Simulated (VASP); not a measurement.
# PbSO3 (P2_1/m) in VASP: single point with r2SCAN

Aim: the single point of PbSO3 with r2SCAN.

Everything below comes from runs of VASP 6.6.1. Logs are shortened: lines on timing, memory, paths and dates and some standing lists are left out, and cuts for length are marked.

### Step 1. The cell of the first run

The structure is monoclinic, space group P2_1/m (No. 11). Conventional cell: a = 4.514 Å, b = 5.344 Å, c = 6.353 Å, α = 90.00°, β = 105.89°, γ = 90.00°. Within 3.8 Å of Pb (site symmetry m) lie 9 O at 2.57 to 2.89 Å and 7 S at 3.36 to 3.74 Å. S (site symmetry m) has 3 O at 1.53 to 1.54 Å within 2.0 Å. O (site symmetry m) has 1 S at 1.53 Å within 2.0 Å. O (site symmetry 1) has 1 S at 1.54 Å within 2.1 Å.

### Step 2. Single point, r2SCAN

POSCAR

```
PbSO3
1.0
    4.5138264750      0.0000000000      0.0201640601
    0.0000000000      5.3444280289      0.0000000000
   -1.7672166508      0.0000000000      6.1025259718
Pb S O
2 2 6
Direct
    0.6440467004      0.2500000000      0.2779102792
    0.3559532996      0.7500000000      0.7220897208
    0.0878435686      0.7500000000      0.1737956431
    0.9121564314      0.2500000000      0.8262043569
    0.7374226859      0.7500000000      0.1333919973
    0.2625773141      0.2500000000      0.8666080027
    0.1988761330      0.5243401463      0.3257347329
    0.8011238670      0.0243401463      0.6742652671
    0.8011238670      0.4756598537      0.6742652671
    0.1988761330      0.9756598537      0.3257347329
```

INCAR.step1

```
PREC = Accurate ; ENCUT = 520
ISMEAR = -1 ; SIGMA = 0.02
LREAL = False ; LASPH = True
NELM = 80 ; NBANDS = 49
GGA = PE ; ALGO = Normal
EDIFF = 1E-4 ; LWAVE = True
LCHARG = False
```

INCAR.step2

```
PREC = Accurate ; ENCUT = 520
EDIFF = 1E-6 ; ISMEAR = -1
SIGMA = 0.02 ; LREAL = False
LASPH = True ; NELM = 80
ALGO = Normal ; ISIF = 2
LWAVE = False ; LCHARG = True
METAGGA = R2SCAN ; LMIXTAU = True
LELF = True ; LVHAR = True
NBANDS = 49 ; ISTART = 1
```

KPOINTS

```
regular mesh
0
Gamma
  4 4 4
```

Potentials or basis: VASP PAW PBE potentials, release 64 (Pb_d, S, O).

Started as:

```
$ cat potpaw_PBE.64/Pb_d/POTCAR potpaw_PBE.64/S/POTCAR potpaw_PBE.64/O/POTCAR > POTCAR
$ cp INCAR.step1 INCAR
$ mpirun -np 1 vasp_std > vasp.out
$ cp INCAR.step2 INCAR
$ mpirun -np 1 vasp_std > vasp.out
```

OUTCAR:

```text
PREC = Accurate
   ENCUT = 520
   EDIFF = 1E-6
   ISMEAR = -1
   LREAL = False
   LASPH = True
   NELM = 80
   ISIF = 2
   METAGGA = R2SCAN
   ISTART = 1

 ion  position               nearest neighbor table
   1  0.644  0.250  0.278-   7 2.57  10 2.57   9 2.71   8 2.71   6 2.71  10 2.85   7 2.85   5 2.89
                             5 2.89   4 3.36   4 3.41
   2  0.356  0.750  0.722-   8 2.57   9 2.57   7 2.71  10 2.71   5 2.71   8 2.85   9 2.85   6 2.89
                             6 2.89   3 3.36   3 3.41
   3  0.088  0.750  0.174-   5 1.53   7 1.54  10 1.54   2 3.36   2 3.41
   4  0.912  0.250  0.826-   6 1.53   8 1.54   9 1.54   1 3.36   1 3.41
   5  0.737  0.750  0.133-   3 1.53   2 2.71   1 2.89   1 2.89
   6  0.263  0.250  0.867-   4 1.53   1 2.71   2 2.89   2 2.89
   7  0.199  0.524  0.326-   3 1.54   1 2.57   2 2.71   1 2.85
   8  0.801  0.024  0.674-   4 1.54   2 2.57   1 2.71   2 2.85
   9  0.801  0.476  0.674-   4 1.54   2 2.57   1 2.71   2 2.85
  10  0.199  0.976  0.326-   3 1.54   1 2.57   2 2.71   1 2.85

  LATTYP: Found a simple monoclinic cell.
 ALAT       =     4.5138715130
 B/A-ratio  =     1.1840009211
 C/A-ratio  =     1.4074962592
 COS(beta)  =    -0.2738655394

  Lattice vectors:

 A1 = (   4.5138264750,   0.0000000000,   0.0201640601)
 A2 = (   0.0000000000,   5.3444280289,   0.0000000000)
 A3 = (  -1.7672166508,   0.0000000000,   6.1025259718)

Analysis of symmetry for initial positions (statically):
=====================================================================
 Subroutine PRICEL returns:
 Original cell was already a primitive cell.

 Routine SETGRP: Setting up the symmetry group for a
 simple monoclinic supercell.

 Subroutine GETGRP returns: Found  4 space group operations
 (whereof  2 operations were pure point group operations)
 out of a pool of  4 trial point group operations.

The static configuration has the point symmetry S_2 .
 The point group associated with its full space group is C_2h.

Analysis of symmetry for dynamics (positions and initial velocities):
=====================================================================
 Subroutine PRICEL returns:
 Original cell was already a primitive cell.

 Routine SETGRP: Setting up the symmetry group for a
 simple monoclinic supercell.

 Subroutine GETGRP returns: Found  4 space group operations
 (whereof  2 operations were pure point group operations)
 out of a pool of  4 trial point group operations.

[... 124 lines left out ...]
   ISYM   =      2    0-nonsym 1-usesym 2-fastsym
   POTIM  = 0.5000    time-step for ionic-motion
   TEBEG  =    0.0;   TEEND  =   0.0 temperature during run
   PSTRESS=    0.0 pullay stress
   NELECT =      76.0000    total number of electrons
   NUPDOWN=      -1.0000    fix difference up-down
   EMIN   =  10.00;   EMAX   =-10.00  energy-range for DOS
   EFERMI =   0.00;   METHOD = LEGACY
   ISMEAR =    -1;   SIGMA  =   0.02  broadening in eV -4-tet -1-fermi 0-gaus
   EFERMI_NEDOS =   21; number of points for ismear=-14 and -15
   IALGO  =     38    algorithm
   IMIX   =      4    mixing-type and parameters
     AMIX     =   0.40;   BMIX     =  1.00
     AMIX_MAG =   1.60;   BMIX_MAG =  1.00
  volume/ion in A,a.u.               =      14.74        99.47
  Fermi-wavevector in a.u.,A,eV,Ry     =   1.312725  2.480690 23.446185  1.723246
  Thomas-Fermi vector in A             =   2.443097
   LORBIT       =      0    0 simple, 1 ext, 2 COOP (PROOUT), +10 PAW based schemes
   METAGGA = R2SCAN    functional components
   LHFCALC =     F    Hartree Fock is set to
   AEXX    =    0.0000 exact exchange contribution
   IVDW    =     0    specifies the selected vdW correction
   LEPSILON=     F    determine dielectric tensor
   LRPA    =     F    only Hartree local field effects (RPA)
 non-spin polarized calculation
  energy-cutoff  :      520.00
  volume of cell :      147.41
 maximum number of plane-waves:      3998
 NGX is ok and might be reduce to    36
   NGX = 17   NGY = 19   NGZ = 23

 number of electron      75.9999985 magnetization

 Free energy of the ion-electron system (eV)
  ---------------------------------------------------
  ext. energy  EPLUGINS =         0.00000000
  ---------------------------------------------------
  free energy    TOTEN  =      -178.61897205 eV

  energy without entropy =     -178.61897205  energy(sigma->0) =     -178.61897205

 E-fermi :   4.5537     XC(G=0): -10.6883

 val. band max:        4.1078167847   @ k =   0.5000   0.0000  -0.0000
 cond. band min:       7.8889984827   @ k =   0.5000   0.0000  -0.0000
 fundamental gap:      3.7811816980
 Fermi energy:         4.5536795847

 k-point     1 :       0.0000    0.0000    0.0000
  band No.  band energies     occupation
      1     -19.5824      2.00000
      2     -19.4036      2.00000
      3     -16.1521      2.00000
      4     -16.0921      2.00000
      5     -16.0777      2.00000
      6     -16.0014      2.00000
[... 1237 lines left out ...]
     48      11.8660      0.00000
     49      12.5815      0.00000

 [... further k-points ...]

------------------------ aborting loop because EDIFF is reached ----------------------------------------

  FORCE on cell =-STRESS in cart. coord.  units (eV):
  Direction    XX          YY          ZZ          XY          YZ          ZX
  --------------------------------------------------------------------------------------
  -------------------------------------------------------------------------------------
  Total       -0.4005214     -0.4220680     -0.3029767      0.0000000      0.0000000     -0.1213489
  in kB       -4.3533052     -4.5874978     -3.2930826      0.0000000      0.0000000     -1.3189528
  external PRESSURE =      -4.0779619 kB  Pullay stress =       0.0000000 kB

 VOLUME and BASIS-vectors are now :
 -----------------------------------------------------------------------------
  energy-cutoff  :      520.00
  volume of cell :      147.41
      direct lattice vectors                 reciprocal lattice vectors
     4.513826475  0.000000000  0.020164060     0.221255300  0.000000000  0.064072820
     0.000000000  5.344428029  0.000000000     0.000000000  0.187110762  0.000000000
    -1.767216651  0.000000000  6.102525972    -0.000731075  0.000000000  0.163654860

 POSITION                                       TOTAL-FORCE (eV/Angst)
 -----------------------------------------------------------------------------------
      2.41599      1.33611      1.70894        -0.004814      0.000000      0.019004
      0.33062      4.00832      4.41375         0.004814      0.000000     -0.019004
      0.08938      4.00832      1.06236        -0.035984      0.000000      0.074129
      2.65723      1.33611      5.06033         0.035984      0.000000     -0.074129
      3.09287      4.00832      0.82890         0.059463      0.000000      0.011944
     -0.34626      1.33611      5.29379        -0.059463      0.000000     -0.011944
      0.32205      2.80230      1.99181        -0.016087      0.055263     -0.050527
      2.42456      0.13008      4.13088         0.016087      0.055263      0.050527
      2.42456      2.54213      4.13088         0.016087     -0.055263      0.050527
      0.32205      5.21434      1.99181        -0.016087     -0.055263     -0.050527
 -----------------------------------------------------------------------------------
    total drift:                                0.000000      0.000000      0.000000

  FREE ENERGIE OF THE ION-ELECTRON SYSTEM (eV)
  ---------------------------------------------------
  free  energy   TOTEN  =      -178.6189720496 eV

  energy  without entropy=     -178.6189720496  energy(sigma->0) =     -178.61897205
```

OUTCAR.step1:

```text
PREC = Accurate
   ENCUT = 520
   ISMEAR = -1
   LREAL = False
   LASPH = True
   NELM = 80
[... 1506 lines left out ...]
      2.42456      0.13008      4.13088        -0.037203     -0.335558     -0.242691
      2.42456      2.54213      4.13088        -0.037203      0.335558     -0.242691
      0.32205      5.21434      1.99181         0.037203      0.335558      0.242691
 -----------------------------------------------------------------------------------
    total drift:                                0.000000      0.000000      0.000000

  FREE ENERGIE OF THE ION-ELECTRON SYSTEM (eV)
  ---------------------------------------------------
  free  energy   TOTEN  =       -58.0518580064 eV

  energy  without entropy=      -58.0518580064  energy(sigma->0) =      -58.05185801
```

OSZICAR.step1:

```text
N       E                     dE             d eps       ncg     rms          rms(c)
DAV:   1     0.966041218713E+03    0.96604E+03   -0.36958E+04  2940   0.172E+03
DAV:   2     0.912520716569E+02   -0.87479E+03   -0.82021E+03  3191   0.478E+02
DAV:   3    -0.579292486592E+02   -0.14918E+03   -0.14378E+03  3712   0.211E+02
DAV:   4    -0.665400905956E+02   -0.86108E+01   -0.85295E+01  3768   0.540E+01
DAV:   5    -0.669038763555E+02   -0.36379E+00   -0.36316E+00  4040   0.107E+01    0.535E+01
DAV:   6    -0.578925958191E+02    0.90113E+01   -0.36344E+01  3941   0.318E+01    0.280E+01
DAV:   7    -0.580554722424E+02   -0.16288E+00   -0.37411E+00  3472   0.854E+00    0.108E+01
DAV:   8    -0.580563728629E+02   -0.90062E-03   -0.29463E-01  4475   0.312E+00    0.134E+00
DAV:   9    -0.580500614659E+02    0.63114E-02   -0.61151E-02  3623   0.138E+00    0.667E-01
DAV:  10    -0.580514379062E+02   -0.13764E-02   -0.72441E-03  3691   0.610E-01    0.275E-01
DAV:  11    -0.580518224171E+02   -0.38451E-03   -0.80895E-04  3294   0.194E-01    0.512E-02
DAV:  12    -0.580518580064E+02   -0.35589E-04   -0.15598E-04  2627   0.106E-01
   1 F= -.58051858E+02 E0= -.58051858E+02  d E =-.592293E-12
```

It took 6.6 min on 1 thread of Intel Xeon Platinum 8375C at 2.90GHz (Ice Lake), shared host; peak memory 0.38 GiB.

Results:

```yaml
Free_energy: -178.6190 eV
Pressure: -0.4 GPa
Largest_force: 0.082 eV/Å
Band_gap_on_the_k_mesh: 3.78 eV
```

Forces in eV/Å, atoms in the order of the input:
```
Pb  -0.005  0.000  0.019
Pb   0.005  0.000 -0.019
S   -0.036  0.000  0.074
S    0.036  0.000 -0.074
O    0.059  0.000  0.012
O   -0.059  0.000 -0.012
O   -0.016  0.055 -0.051
O    0.016  0.055  0.051
O    0.016 -0.055  0.051
O   -0.016 -0.055 -0.051
```

Caveat: the PAW data sets were made with another functional, which shifts forces and pressure a little; spin-orbit coupling is left out, which moves the levels of the heavy elements. A k mesh can miss the band edges.
